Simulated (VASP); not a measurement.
# CaPb (P4/mmm) in VASP: further runs

The runs below take CaPb through single point, with PBEsol.

All numbers are computed with VASP 6.6.1; they aren't measurements. Logs are shortened: lines on timing, memory, paths and dates and some standing lists are left out, and cuts for length are marked.

## 1. The cell of the first run

The structure is tetragonal, space group P4/mmm (No. 123). Conventional cell: a = 3.532 Å, b = 3.532 Å, c = 4.579 Å, α = 90.00°, β = 90.00°, γ = 90.00°. Ca (site symmetry 4/mmm) has 8 Pb at 3.39 Å and 4 Ca at 3.53 Å within 4.5 Å. Pb (site symmetry 4/mmm) has 8 Ca at 3.39 Å and 4 Pb at 3.53 Å within 4.5 Å.

## 2. Single point, PBEsol

INCAR reads:

```
PREC = Accurate
ENCUT = 520
EDIFF = 1E-7
ISMEAR = -1
SIGMA = 0.05
LREAL = F
LASPH = T
NELM = 100
ALGO = Normal
ISIF = 2
LWAVE = F
LCHARG = F
GGA = PS
NBANDS = 19
```

KPOINTS reads:

```
regular mesh
0
Gamma
  12 12 8
```

POSCAR reads:

```
CaPb
1.0
    3.5323419435      0.0000000000      0.0000000000
    0.0000000000      3.5323419435      0.0000000000
    0.0000000000      0.0000000000      4.5790742012
Ca Pb
1 1
Direct
    0.0000000000      0.0000000000      0.0000000000
    0.5000000000      0.5000000000      0.5000000000
```

Potentials or basis: VASP PAW PBE potentials, release 64 (Ca_sv, Pb_d).

Run with:

```console
$ cat potpaw_PBE.64/Ca_sv/POTCAR potpaw_PBE.64/Pb_d/POTCAR > POTCAR
$ mpirun -np 1 vasp_std > vasp.out
```

OUTCAR:

```text
PREC = Accurate
   ENCUT = 520
   EDIFF = 1E-7
   ISMEAR = -1
   LREAL = F
   LASPH = T
   NELM = 100
   ISIF = 2
   GGA = PS

 ion  position               nearest neighbor table
   1  0.000  0.000  0.000-   2 3.39   2 3.39   2 3.39   2 3.39   2 3.39   2 3.39   2 3.39   2 3.39

   2  0.500  0.500  0.500-   1 3.39   1 3.39   1 3.39   1 3.39   1 3.39   1 3.39   1 3.39   1 3.39

  LATTYP: Found a simple tetragonal cell.
 ALAT       =     3.5323419435
 C/A-ratio  =     1.2963281229

  Lattice vectors:

 A1 = (   3.5323419435,   0.0000000000,   0.0000000000)
 A2 = (   0.0000000000,   3.5323419435,   0.0000000000)
 A3 = (   0.0000000000,   0.0000000000,   4.5790742012)

Analysis of symmetry for initial positions (statically):
=====================================================================
 Subroutine PRICEL returns:
 Original cell was already a primitive cell.

 Routine SETGRP: Setting up the symmetry group for a
 simple tetragonal supercell.

 Subroutine GETGRP returns: Found 16 space group operations
 (whereof 16 operations were pure point group operations)
 out of a pool of 16 trial point group operations.

The static configuration has the point symmetry D_4h.

Analysis of symmetry for dynamics (positions and initial velocities):
=====================================================================
 Subroutine PRICEL returns:
 Original cell was already a primitive cell.

 Routine SETGRP: Setting up the symmetry group for a
 simple tetragonal supercell.

 Subroutine GETGRP returns: Found 16 space group operations
 (whereof 16 operations were pure point group operations)
 out of a pool of 16 trial point group operations.

The dynamic configuration has the point symmetry D_4h.

 Subroutine INISYM returns: Found 16 space group operations
 (whereof 16 operations are pure point group operations),
 and found     1 'primitive' translations

----------------------------------------------------------------------------------------

                                     Primitive cell

  volume of cell :      57.1351

  direct lattice vectors                    reciprocal lattice vectors
     3.532341944  0.000000000  0.000000000     0.283098300  0.000000000  0.000000000
     0.000000000  3.532341944  0.000000000     0.000000000  0.283098300  0.000000000
     0.000000000  0.000000000  4.579074201     0.000000000  0.000000000  0.218384756

  length of vectors
     3.532341944  3.532341944  4.579074201     0.283098300  0.283098300  0.218384756

  position of ions in fractional coordinates (direct lattice)
     0.000000000  0.000000000  0.000000000
     0.500000000  0.500000000  0.500000000

  ion indices of the primitive-cell ions
   primitive index   ion index
                 1           1
                 2           2

----------------------------------------------------------------------------------------

 KPOINTS: regular mesh

Automatic generation of k-mesh.
 Grid dimensions read from file:
 generate k-points for:   12   12    8

 Generating k-lattice:

  Cartesian coordinates                     Fractional coordinates (reciprocal lattice)
     0.023591525  0.000000000  0.000000000     0.083333333  0.000000000  0.000000000
     0.000000000  0.023591525  0.000000000     0.000000000  0.083333333  0.000000000
     0.000000000  0.000000000  0.027298094     0.000000000  0.000000000  0.125000000

  Length of vectors
     0.023591525  0.023591525  0.027298094

  Shift w.r.t. Gamma in fractional coordinates (k-lattice)
     0.000000000  0.000000000  0.000000000

 Subroutine IBZKPT returns following result:
 ===========================================

 Found    140 irreducible k-points:

 Following reciprocal coordinates:
            Coordinates               Weight
  0.000000  0.000000  0.000000      1.000000
  0.083333  0.000000  0.000000      4.000000
  0.166667  0.000000  0.000000      4.000000
  0.250000  0.000000  0.000000      4.000000
  0.333333  0.000000  0.000000      4.000000
  0.416667  0.000000  0.000000      4.000000
[... 16 lines left out ...]
  0.333333  0.333333  0.000000      4.000000
  0.416667  0.333333  0.000000      8.000000
 [... further k-points ...]
   k-points           NKPTS =    140   k-points in BZ     NKDIM =    140   number of bands    NBANDS=     19
   number of dos      NEDOS =    301   number of ions     NIONS =      2
   total plane-waves  NPLWV =  28224
   dimension x,y,z NGX =    28 NGY =   28 NGZ =   36
   dimension x,y,z NGXF=    56 NGYF=   56 NGZF=   72
   ions per type =               1   1
   NGX,Y,Z   is equivalent  to a cutoff of  13.18, 13.18, 13.07 a.u.
   NGXF,Y,Z  is equivalent  to a cutoff of  26.36, 26.36, 26.14 a.u.
 SYSTEM =  unknown system
   PREC   = accura    normal or accurate (medium, high low for compatibility)
   ISTART =      0    job   : 0-new  1-cont  2-samecut
   ICHARG =      2    charge: 1-file 2-atom 10-const
   ISPIN  =      1    spin polarized calculation?
   LNONCOLLINEAR =      F non collinear calculations
   LSORBIT =      F    spin-orbit coupling
   LASPH  =      T    aspherical Exc in radial PAW
   ENCUT  =  520.0 eV  38.22 Ry    6.18 a.u.   6.57  6.57  8.51*2*pi/ulx,y,z
   NELM   =    100;   NELMIN=  2; NELMDL= -5     # of ELM steps
   EDIFF  = 0.1E-06   stopping-criterion for ELM
   LREAL  =      F    real-space projection
   EDIFFG = 0.1E-05   stopping-criterion for IOM
   NSW    =      0    number of steps for IOM
   IBRION =     -1    ionic relax: 0-MD 1-quasi-New 2-CG
   NFREE  =      0    steps in history (QN), initial steepest desc. (CG)
   ISIF   =      2    stress and relaxation
   ISYM   =      2    0-nonsym 1-usesym 2-fastsym
   POTIM  = 0.5000    time-step for ionic-motion
   TEBEG  =    0.0;   TEEND  =   0.0 temperature during run
   PSTRESS=    0.0 pullay stress
   NELECT =      24.0000    total number of electrons
   NUPDOWN=      -1.0000    fix difference up-down
   EMIN   =  10.00;   EMAX   =-10.00  energy-range for DOS
   EFERMI =   0.00;   METHOD = LEGACY
   ISMEAR =    -1;   SIGMA  =   0.05  broadening in eV -4-tet -1-fermi 0-gaus
   EFERMI_NEDOS =   21; number of points for ismear=-14 and -15
   IALGO  =     38    algorithm
   IMIX   =      4    mixing-type and parameters
     AMIX     =   0.40;   BMIX     =  1.00
     AMIX_MAG =   1.60;   BMIX_MAG =  1.00
  volume/ion in A,a.u.               =      28.57       192.78
  Fermi-wavevector in a.u.,A,eV,Ry     =   1.226058  2.316913 20.452511  1.503217
  Thomas-Fermi vector in A             =   2.361073
   LORBIT       =      0    0 simple, 1 ext, 2 COOP (PROOUT), +10 PAW based schemes
   GGA     = PS    functional components
   LHFCALC =     F    Hartree Fock is set to
   AEXX    =    0.0000 exact exchange contribution
   IVDW    =     0    specifies the selected vdW correction
   LEPSILON=     F    determine dielectric tensor
   LRPA    =     F    only Hartree local field effects (RPA)
 non-spin polarized calculation
  energy-cutoff  :      520.00
  volume of cell :       57.14
 maximum number of plane-waves:      1565
 NGX is ok and might be reduce to    28
   NGX = 13   NGY = 13   NGZ = 17

 number of electron      24.0000001 magnetization

 Free energy of the ion-electron system (eV)
  ---------------------------------------------------
  ext. energy  EPLUGINS =         0.00000000
  ---------------------------------------------------
  free energy    TOTEN  =        -7.28063723 eV

  energy without entropy =       -7.27515393  energy(sigma->0) =       -7.27789558

 E-fermi :   5.6562     XC(G=0):  -9.8604

 val. band max:        5.6517317496   @ k =   0.0833   0.0000   0.0000
 cond. band min:       5.6594794330   @ k =   0.2500   0.2500   0.3750
 fundamental gap:      0.0077476834
 Fermi energy:         5.6562208185

 k-point     1 :       0.0000    0.0000    0.0000
  band No.  band energies     occupation
      1     -35.6696      2.00000
      2     -16.7521      2.00000
      3     -16.6947      2.00000
      4     -16.6947      2.00000
      5     -11.1067      2.00000
      6     -10.9300      2.00000
[... 11 lines left out ...]
     18       9.5674      0.00000
     19      10.1617      0.00000

 k-point     2 :       0.0833    0.0000    0.0000
  band No.  band energies     occupation
      1     -35.6684      2.00000
      2     -16.7506      2.00000
      3     -16.7103      2.00000
      4     -16.6935      2.00000
      5     -11.0953      2.00000
      6     -10.9241      2.00000
[... 11 lines left out ...]
     18      10.2876      0.00000
     19      10.3825      0.00000

 k-point     3 :       0.1667    0.0000    0.0000
  band No.  band energies     occupation
      1     -35.6650      2.00000
      2     -16.7525      2.00000
      3     -16.7468      2.00000
      4     -16.6901      2.00000
      5     -11.0672      2.00000
      6     -10.9048      2.00000
[... 11 lines left out ...]
     18      10.6277      0.00000
     19      10.9700      0.00000

 k-point     4 :       0.2500    0.0000    0.0000
  band No.  band energies     occupation
      1     -35.6603      2.00000
      2     -16.8096      2.00000
      3     -16.7415      2.00000
      4     -16.6855      2.00000
      5     -11.0372      2.00000
      6     -10.8927      2.00000
[... 11 lines left out ...]
     18      11.1321      0.00000
     19      11.2147      0.00000

 k-point     5 :       0.3333    0.0000    0.0000
  band No.  band energies     occupation
      1     -35.6557      2.00000
      2     -16.8659      2.00000
      3     -16.7362      2.00000
      4     -16.6809      2.00000
      5     -11.0161      2.00000
      6     -10.9108      2.00000
[... 11 lines left out ...]
     18      11.2237      0.00000
     19      11.7481      0.00000

 k-point     6 :       0.4167    0.0000    0.0000
  band No.  band energies     occupation
      1     -35.6523      2.00000
      2     -16.9067      2.00000
      3     -16.7324      2.00000
      4     -16.6775      2.00000
      5     -11.0047      2.00000
      6     -10.9240      2.00000
[... 11 lines left out ...]
     18      11.0466      0.00000
     19      12.3541      0.00000

 k-point     7 :       0.5000    0.0000    0.0000
  band No.  band energies     occupation
      1     -35.6510      2.00000
      2     -16.9216      2.00000
      3     -16.7310      2.00000
      4     -16.6763      2.00000
      5     -11.0011      2.00000
      6     -10.9288      2.00000
[... 11 lines left out ...]
     18      11.3092      0.00000
     19      12.1487      0.00000

 k-point     8 :       0.0833    0.0833    0.0000
  band No.  band energies     occupation
      1     -35.6671      2.00000
      2     -16.7492      2.00000
      3     -16.7102      2.00000
      4     -16.7076      2.00000
      5     -11.0831      2.00000
      6     -10.9189      2.00000
[... 256 lines left out ...]
 k-point    20 :       0.3333    0.2500    0.0000
  band No.  band energies     occupation
      1     -35.6467      2.00000
      2     -16.8499      2.00000
      3     -16.7881      2.00000
      4     -16.7221      2.00000
      5     -10.9621      2.00000
      6     -10.9111      2.00000
[... 11 lines left out ...]
     18      10.9104      0.00000
     19      11.8138      0.00000

 k-point    21 :       0.4167    0.2500    0.0000
  band No.  band energies     occupation
      1     -35.6434      2.00000
      2     -16.8888      2.00000
      3     -16.7832      2.00000
      4     -16.7173      2.00000
      5     -10.9787      2.00000
      6     -10.9260      2.00000
[... 11 lines left out ...]
     18      10.8398      0.00000
     19      11.4716      0.00000

 k-point    22 :       0.5000    0.2500    0.0000
  band No.  band energies     occupation
      1     -35.6421      2.00000
      2     -16.9030      2.00000
      3     -16.7814      2.00000
      4     -16.7156      2.00000
      5     -10.9847      2.00000
      6     -10.9315      2.00000
[... 11 lines left out ...]
     18      10.7694      0.00000
     19      11.6630      0.00000

 k-point    23 :       0.3333    0.3333    0.0000
  band No.  band energies     occupation
      1     -35.6422      2.00000
      2     -16.8451      2.00000
      3     -16.8376      2.00000
      4     -16.7150      2.00000
      5     -10.9873      2.00000
      6     -10.9153      2.00000
[... 11 lines left out ...]
     18      10.5842      0.00000
     19      11.3208      0.00000

 k-point    24 :       0.4167    0.3333    0.0000
  band No.  band energies     occupation
      1     -35.6389      2.00000
      2     -16.8798      2.00000
      3     -16.8352      2.00000
      4     -16.7098      2.00000
      5     -11.0055      2.00000
      6     -10.9284      2.00000
[... 11 lines left out ...]
     18      10.1148      0.00000
     19      11.2304      0.00000

 [... further k-points ...]
[... 5 lines left out ...]
  --------------------------------------------------------------------------------------
  -------------------------------------------------------------------------------------
  Total       -0.0029550     -0.0029550      0.0216380      0.0000000      0.0000000     -0.0000000
  in kB       -0.0828641     -0.0828641      0.6067706      0.0000000      0.0000000     -0.0000000
  external PRESSURE =       0.1470142 kB  Pullay stress =       0.0000000 kB

 VOLUME and BASIS-vectors are now :
 -----------------------------------------------------------------------------
  energy-cutoff  :      520.00
  volume of cell :       57.14
      direct lattice vectors                 reciprocal lattice vectors
     3.532341944  0.000000000  0.000000000     0.283098300  0.000000000  0.000000000
     0.000000000  3.532341944  0.000000000     0.000000000  0.283098300  0.000000000
     0.000000000  0.000000000  4.579074201     0.000000000  0.000000000  0.218384756

 POSITION                                       TOTAL-FORCE (eV/Angst)
 -----------------------------------------------------------------------------------
      0.00000      0.00000      0.00000         0.000000      0.000000      0.000000
      1.76617      1.76617      2.28954         0.000000      0.000000      0.000000
 -----------------------------------------------------------------------------------
    total drift:                                0.000000      0.000000      0.000000

  FREE ENERGIE OF THE ION-ELECTRON SYSTEM (eV)
  ---------------------------------------------------
  free  energy   TOTEN  =        -7.2806372338 eV

  energy  without entropy=       -7.2751539315  energy(sigma->0) =       -7.27789558
```

Wall time 79 s (1 thread of AMD EPYC 7R13 (Zen 3), shared host); peak memory 0.26 GiB.

What came out:

| Item | Value |
| --- | --- |
| Free energy | -7.2806 eV |
| Pressure | 0.0 GPa |
| Band gap on the k mesh | zero (band 12 reaches 6.91 eV, above the bottom of band 13 at 3.86 eV) |

Caveat: the PAW data sets were made with another functional, which shifts forces and pressure a little; spin-orbit coupling is left out, which moves the levels of the heavy elements.

## 3. Single point, PBEsol

INCAR reads:

```
SYSTEM = CaPb
ALGO = Normal
EDIFF = 1E-6
ENCUT = 520
GGA = PS
ISIF = 2
ISMEAR = -1
LASPH = .TRUE.
LCHARG = .TRUE.
LELF = .TRUE.
LREAL = .FALSE.
LVHAR = .TRUE.
LWAVE = .FALSE.
NBANDS = 19
NELM = 60
PREC = Accurate
SIGMA = 0.05
```

KPOINTS reads:

```
k-points
0
G
  12 12 8
  0 0 0
```

POSCAR is that of step 2.

Potentials or basis: VASP PAW PBE potentials, release 64 (Ca_sv, Pb_d).

Run with:

```console
$ cat potpaw_PBE.64/Ca_sv/POTCAR potpaw_PBE.64/Pb_d/POTCAR > POTCAR
$ mpirun -np 1 vasp_std > vasp.out
```

It took 70 s on 1 thread of AMD EPYC 7R13 (Zen 3), shared host; peak memory 0.26 GiB.

It converged, with:

```
Free energy            : -7.2806 eV
Pressure               : 0.0 GPa
Band gap on the k mesh : zero (band 12 reaches 6.91 eV, above the bottom of band 13 at 3.86 eV)
```

Levels at points of the mesh, in eV from the Fermi level:
```csv
k point,band 8,band 9,band 10,band 11,band 12,band 13,band 14,band 15,band 16,band 17
"(0.00, 0.00, 0.00)",-16.51,-16.51,-10.17,-0.71,-0.10,1.10,3.38,3.38,3.83,3.83
"(0.50, 0.00, 0.00)",-16.50,-16.43,-8.34,-4.05,-0.75,1.33,2.37,3.63,3.94,5.25
"(0.50, 0.50, 0.00)",-16.45,-16.38,-7.00,-1.88,-1.88,1.11,2.00,2.09,2.09,2.55
"(0.00, 0.00, 0.50)",-16.50,-16.50,-9.55,-4.33,1.17,1.98,1.98,2.77,4.48,6.75
"(0.50, 0.00, 0.50)",-16.50,-16.42,-8.24,-2.99,-1.91,0.15,3.20,3.52,3.65,3.75
"(0.50, 0.50, 0.50)",-16.42,-16.38,-6.49,-2.27,-2.27,-1.80,3.28,3.43,3.43,3.71
```

Caveat: the PAW data sets were made with another functional, which shifts forces and pressure a little; spin-orbit coupling is left out, which moves the levels of the heavy elements.
